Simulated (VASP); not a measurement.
# BaTl2 (P6_3/mmc) in VASP: single point with PBEsol

Aim: the single point of BaTl2 with PBEsol.

Everything below comes from runs of VASP 6.6.1. Logs are shortened: lines on timing, memory, paths and dates and some standing lists are left out, and cuts for length are marked.

### Step 1. The cell of the first run

Symmetry: P6_3/mmc, No. 194, hexagonal system. Conventional cell: a = 5.294 Å, b = 5.294 Å, c = 8.628 Å, α = 90.00°, β = 90.00°, γ = 120.00°. Within 4.6 Å of Ba (site symmetry -6m2) lie 12 Tl at 3.53 to 3.98 Å and 2 Ba at 4.31 Å. Tl (site symmetry 3m) has 4 Tl at 3.16 to 3.52 Å and 6 Ba at 3.53 to 3.98 Å within 4.2 Å.

### Step 2. Single point, PBEsol

Contents of INCAR:

```
SYSTEM = BaTl2
ALGO     = Normal         ! electronic algorithm
EDIFF    = 1E-7           ! SCF threshold, eV
ENCUT    = 520            ! plane-wave cutoff, eV
GGA      = PS             ! functional
ISIF     = 2              ! what is computed and relaxed
ISMEAR   = -1             ! smearing method
LASPH    = .TRUE.         ! aspherical terms in the spheres
LCHARG   = .TRUE.         ! write CHGCAR
LELF     = .TRUE.         ! ELF
LREAL    = .FALSE.        ! projectors in reciprocal space
LVHAR    = .TRUE.       
LWAVE    = .FALSE.        ! write WAVECAR
NBANDS   = 45             ! bands
NELM     = 60             ! most SCF steps
PREC     = Accurate       ! precision mode
SIGMA    = 0.15           ! smearing width, eV
```

Contents of KPOINTS:

```
k-points
0
G
  5 5 3
  0 0 0
```

Contents of POSCAR:

```
BaTl2
1.0
    5.2941070000      0.0000000000      0.0000000000
   -2.6470540000      4.5848320000      0.0000000000
    0.0000000000      0.0000000000      8.6283390000
Ba Tl
2 4
Direct
    0.0000000000      0.0000000000      0.2500000000
    0.0000000000      0.0000000000      0.7500000000
    0.3333333333      0.6666666667      0.4537340000
    0.6666666667      0.3333333333      0.9537340000
    0.6666666667      0.3333333333      0.5462660000
    0.3333333333      0.6666666667      0.0462660000
```

Potentials or basis: VASP PAW PBE potentials, release 64 (Ba_sv, Tl_d).

Run with:

```
> cat potpaw_PBE.64/Ba_sv/POTCAR potpaw_PBE.64/Tl_d/POTCAR > POTCAR
> mpirun -np 1 vasp_std > vasp.out
```

OUTCAR:

```text
SYSTEM = BaTl2
   EDIFF = 1E-7
   ENCUT = 520
   GGA = PS
   ISIF = 2
   ISMEAR = -1
   LASPH = .TRUE.
   LREAL = .FALSE.
   NELM = 60
   PREC = Accurate

 ion  position               nearest neighbor table
   1  0.000  0.000  0.250-   3 3.53   6 3.53   3 3.53   6 3.53   3 3.53   6 3.53   4 3.98   5 3.98
                             5 3.98   4 3.98   4 3.98   5 3.98   2 4.31   2 4.31
   2  0.000  0.000  0.750-   4 3.53   5 3.53   4 3.53   5 3.53   4 3.53   5 3.53   3 3.98   6 3.98
                             3 3.98   6 3.98   3 3.98   6 3.98   1 4.31   1 4.31
   3  0.333  0.667  0.454-   5 3.16   5 3.16   5 3.16   6 3.52   1 3.53   1 3.53   1 3.53   2 3.98
                             2 3.98   2 3.98
   4  0.667  0.333  0.954-   6 3.16   6 3.16   6 3.16   5 3.52   2 3.53   2 3.53   2 3.53   1 3.98
                             1 3.98   1 3.98
   5  0.667  0.333  0.546-   3 3.16   3 3.16   3 3.16   4 3.52   2 3.53   2 3.53   2 3.53   1 3.98
                             1 3.98   1 3.98
   6  0.333  0.667  0.046-   4 3.16   4 3.16   4 3.16   3 3.52   1 3.53   1 3.53   1 3.53   2 3.98
                             2 3.98   2 3.98

  LATTYP: Found a hexagonal cell.
 ALAT       =     5.2941070000
 C/A-ratio  =     1.6298006444

  Lattice vectors:

 A1 = (   5.2941070000,   0.0000000000,   0.0000000000)
 A2 = (  -2.6470540000,   4.5848320000,   0.0000000000)
 A3 = (   0.0000000000,   0.0000000000,   8.6283390000)

Analysis of symmetry for initial positions (statically):
=====================================================================
 Subroutine PRICEL returns:
 Original cell was already a primitive cell.

 Routine SETGRP: Setting up the symmetry group for a
 hexagonal supercell.

 Subroutine GETGRP returns: Found 24 space group operations
 (whereof 12 operations were pure point group operations)
 out of a pool of 24 trial point group operations.

The static configuration has the point symmetry D_3d.
 The point group associated with its full space group is D_6h.

Analysis of symmetry for dynamics (positions and initial velocities):
=====================================================================
 Subroutine PRICEL returns:
 Original cell was already a primitive cell.

 Routine SETGRP: Setting up the symmetry group for a
 hexagonal supercell.

 Subroutine GETGRP returns: Found 24 space group operations
 (whereof 12 operations were pure point group operations)
 out of a pool of 24 trial point group operations.

The dynamic configuration has the point symmetry D_3d.
 The point group associated with its full space group is D_6h.

 Subroutine INISYM returns: Found 24 space group operations
 (whereof 12 operations are pure point group operations),
 and found     1 'primitive' translations

----------------------------------------------------------------------------------------

                                     Primitive cell

  volume of cell :     209.4321

  direct lattice vectors                    reciprocal lattice vectors
     5.294107000  0.000000000  0.000000000     0.188889269  0.109055271  0.000000000
    -2.647054000  4.584832000  0.000000000     0.000000000  0.218110500  0.000000000
     0.000000000  0.000000000  8.628339000     0.000000000  0.000000000  0.115897162

  length of vectors
     5.294107000  5.294107984  8.628339000     0.218110541  0.218110500  0.115897162

  position of ions in fractional coordinates (direct lattice)
     0.000000000  0.000000000  0.250000000
     0.000000000  0.000000000  0.750000000
     0.333333333  0.666666667  0.453734000
     0.666666667  0.333333333  0.953734000
     0.666666667  0.333333333  0.546266000
     0.333333333  0.666666667  0.046266000

  ion indices of the primitive-cell ions
   primitive index   ion index
                 1           1
                 2           2
                 3           3
                 4           4
                 5           5
                 6           6

----------------------------------------------------------------------------------------

 KPOINTS: k-points

Automatic generation of k-mesh.
 Grid dimensions read from file:
 generate k-points for:    5    5    3

 Generating k-lattice:

  Cartesian coordinates                     Fractional coordinates (reciprocal lattice)
     0.037777854  0.021811054  0.000000000     0.200000000 -0.000000000  0.000000000
     0.000000000  0.043622100  0.000000000     0.000000000  0.200000000  0.000000000
     0.000000000  0.000000000  0.038632387     0.000000000  0.000000000  0.333333333

  Length of vectors
     0.043622108  0.043622100  0.038632387

  Shift w.r.t. Gamma in fractional coordinates (k-lattice)
     0.000000000  0.000000000  0.000000000

 Subroutine IBZKPT returns following result:
 ===========================================

 Found     10 irreducible k-points:

 Following reciprocal coordinates:
            Coordinates               Weight
  0.000000  0.000000  0.000000      1.000000
  0.200000 -0.000000  0.000000      6.000000
  0.400000 -0.000000  0.000000      6.000000
  0.200000  0.200000  0.000000      6.000000
  0.400000  0.200000  0.000000      6.000000
  0.000000  0.000000  0.333333      2.000000
  0.200000 -0.000000  0.333333     12.000000
  0.400000 -0.000000  0.333333     12.000000
  0.200000  0.200000  0.333333     12.000000
  0.400000  0.200000  0.333333     12.000000
   k-points           NKPTS =     10   k-points in BZ     NKDIM =     10   number of bands    NBANDS=     45
   number of dos      NEDOS =    301   number of ions     NIONS =      6
   total plane-waves  NPLWV = 102400
   dimension x,y,z NGX =    40 NGY =   40 NGZ =   64
   dimension x,y,z NGXF=    80 NGYF=   80 NGZF=  128
   ions per type =               2   4
   NGX,Y,Z   is equivalent  to a cutoff of  12.56, 12.56, 12.33 a.u.
   NGXF,Y,Z  is equivalent  to a cutoff of  25.12, 25.12, 24.66 a.u.
 SYSTEM =  BaTl2
   PREC   = accura    normal or accurate (medium, high low for compatibility)
   ISTART =      0    job   : 0-new  1-cont  2-samecut
   ICHARG =      2    charge: 1-file 2-atom 10-const
   ISPIN  =      1    spin polarized calculation?
   LNONCOLLINEAR =      F non collinear calculations
   LSORBIT =      F    spin-orbit coupling
   LASPH  =      T    aspherical Exc in radial PAW
   ENCUT  =  520.0 eV  38.22 Ry    6.18 a.u.   9.84  9.84 16.04*2*pi/ulx,y,z
   NELM   =     60;   NELMIN=  2; NELMDL= -5     # of ELM steps
   EDIFF  = 0.1E-06   stopping-criterion for ELM
   LREAL  =      F    real-space projection
   EDIFFG = 0.1E-05   stopping-criterion for IOM
   NSW    =      0    number of steps for IOM
   IBRION =     -1    ionic relax: 0-MD 1-quasi-New 2-CG
   NFREE  =      0    steps in history (QN), initial steepest desc. (CG)
   ISIF   =      2    stress and relaxation
   ISYM   =      2    0-nonsym 1-usesym 2-fastsym
   POTIM  = 0.5000    time-step for ionic-motion
   TEBEG  =    0.0;   TEEND  =   0.0 temperature during run
   PSTRESS=    0.0 pullay stress
   NELECT =      72.0000    total number of electrons
   NUPDOWN=      -1.0000    fix difference up-down
   EMIN   =  10.00;   EMAX   =-10.00  energy-range for DOS
   EFERMI =   0.00;   METHOD = LEGACY
   ISMEAR =    -1;   SIGMA  =   0.15  broadening in eV -4-tet -1-fermi 0-gaus
   EFERMI_NEDOS =   21; number of points for ismear=-14 and -15
   IALGO  =     38    algorithm
   IMIX   =      4    mixing-type and parameters
     AMIX     =   0.40;   BMIX     =  1.00
     AMIX_MAG =   1.60;   BMIX_MAG =  1.00
  volume/ion in A,a.u.               =      34.91       235.55
  Fermi-wavevector in a.u.,A,eV,Ry     =   1.146845  2.167222 17.895095  1.315252
  Thomas-Fermi vector in A             =   2.283527
   LORBIT       =      0    0 simple, 1 ext, 2 COOP (PROOUT), +10 PAW based schemes
   GGA     = PS    functional components
   LHFCALC =     F    Hartree Fock is set to
   AEXX    =    0.0000 exact exchange contribution
   IVDW    =     0    specifies the selected vdW correction
   LEPSILON=     F    determine dielectric tensor
   LRPA    =     F    only Hartree local field effects (RPA)
 non-spin polarized calculation
  energy-cutoff  :      520.00
  volume of cell :      209.43
 maximum number of plane-waves:      5653
 NGX is ok and might be reduce to    40
   NGX = 19   NGY = 19   NGZ = 33

 number of electron      71.9999995 magnetization

 Free energy of the ion-electron system (eV)
  ---------------------------------------------------
  ext. energy  EPLUGINS =         0.00000000
  ---------------------------------------------------
  free energy    TOTEN  =       -17.46450582 eV

  energy without entropy =      -17.28657651  energy(sigma->0) =      -17.37554117

 E-fermi :   4.4325     XC(G=0):  -9.4403

 val. band max:        4.2220217300   @ k =   0.2000  -0.0000   0.0000
 cond. band min:       4.5023027525   @ k =   0.4000  -0.0000   0.3333
 fundamental gap:      0.2802810225
 Fermi energy:         4.4324649120

 k-point     1 :       0.0000    0.0000    0.0000
  band No.  band energies     occupation
      1     -23.7482      2.00000
      2     -23.7247      2.00000
      3      -9.3087      2.00000
      4      -9.0261      2.00000
      5      -9.0261      2.00000
      6      -8.9798      2.00000
[... 37 lines left out ...]
     44       6.9509      0.00000
     45       8.2403      0.00000

 k-point     2 :       0.2000   -0.0000    0.0000
  band No.  band energies     occupation
      1     -23.7468      2.00000
      2     -23.7236      2.00000
      3      -9.2853      2.00000
      4      -9.0714      2.00000
      5      -9.0263      2.00000
      6      -8.9978      2.00000
[... 37 lines left out ...]
     44       7.6611      0.00000
     45       7.8999      0.00000

 k-point     3 :       0.4000   -0.0000    0.0000
  band No.  band energies     occupation
      1     -23.7446      2.00000
      2     -23.7220      2.00000
      3      -9.2528      2.00000
      4      -9.1308      2.00000
      5      -9.0331      2.00000
      6      -9.0266      2.00000
[... 325 lines left out ...]
     44       8.1080      0.00000
     45       8.2681      0.00000

 k-point    10 :       0.4000    0.2000    0.3333
  band No.  band energies     occupation
      1     -23.7384      2.00000
      2     -23.7271      2.00000
      3      -9.1566      2.00000
      4      -9.0969      2.00000
      5      -9.0587      2.00000
      6      -9.0449      2.00000
[... 37 lines left out ...]
     44       7.8156      0.00000
     45       8.3678      0.00000

------------------------ aborting loop because EDIFF is reached ----------------------------------------

  FORCE on cell =-STRESS in cart. coord.  units (eV):
  Direction    XX          YY          ZZ          XY          YZ          ZX
  --------------------------------------------------------------------------------------
  -------------------------------------------------------------------------------------
  Total       -1.2994177     -1.2994182     -1.4545529      0.0000001      0.0000000      0.0000000
  in kB       -9.9406784     -9.9406821    -11.1274783      0.0000011      0.0000000      0.0000000
  external PRESSURE =     -10.3362796 kB  Pullay stress =       0.0000000 kB

 VOLUME and BASIS-vectors are now :
 -----------------------------------------------------------------------------
  energy-cutoff  :      520.00
  volume of cell :      209.43
      direct lattice vectors                 reciprocal lattice vectors
     5.294107000  0.000000000  0.000000000     0.188889269  0.109055271  0.000000000
    -2.647054000  4.584832000  0.000000000     0.000000000  0.218110500  0.000000000
     0.000000000  0.000000000  8.628339000     0.000000000  0.000000000  0.115897162

 POSITION                                       TOTAL-FORCE (eV/Angst)
 -----------------------------------------------------------------------------------
      0.00000      0.00000      2.15708         0.000000     -0.000000      0.000000
      0.00000      0.00000      6.47125        -0.000000      0.000000      0.000000
     -0.00000      3.05655      3.91497         0.000000     -0.000000      0.049697
      2.64705      1.52828      8.22914         0.000000     -0.000000      0.049697
      2.64705      1.52828      4.71337         0.000000      0.000000     -0.049697
     -0.00000      3.05655      0.39920         0.000000      0.000000     -0.049697
 -----------------------------------------------------------------------------------
    total drift:                                0.000000     -0.000000      0.000000

  FREE ENERGIE OF THE ION-ELECTRON SYSTEM (eV)
  ---------------------------------------------------
  free  energy   TOTEN  =       -17.4645058214 eV

  energy  without entropy=      -17.2865765123  energy(sigma->0) =      -17.37554117
```

Wall time 1.8 min (1 thread of AMD EPYC 7R13 (Zen 3), shared host); peak memory 0.3 GiB.

What came out:

* Free energy: -17.4645 eV
* Pressure: -1.0 GPa
* Largest force: 0.050 eV/Å
* Band gap on the k mesh: zero (bands 36 and 37 overlap by 0.25 eV)

Forces in eV/Å, atoms in the order of the input:
```
Ba   0.000  0.000  0.000
Ba   0.000  0.000  0.000
Tl   0.000  0.000  0.050
Tl   0.000  0.000  0.050
Tl   0.000  0.000 -0.050
Tl   0.000  0.000 -0.050
```

Stress tensor (GPa, compression positive):
```
-0.99  0.00  0.00
 0.00 -0.99  0.00
 0.00  0.00 -1.11
```

Caveat: the PAW data sets were made with another functional, which shifts forces and pressure a little; spin-orbit coupling is left out, which moves the levels of the heavy elements.

The gap in the log of VASP goes by the Fermi energy; the results here count the filled bands.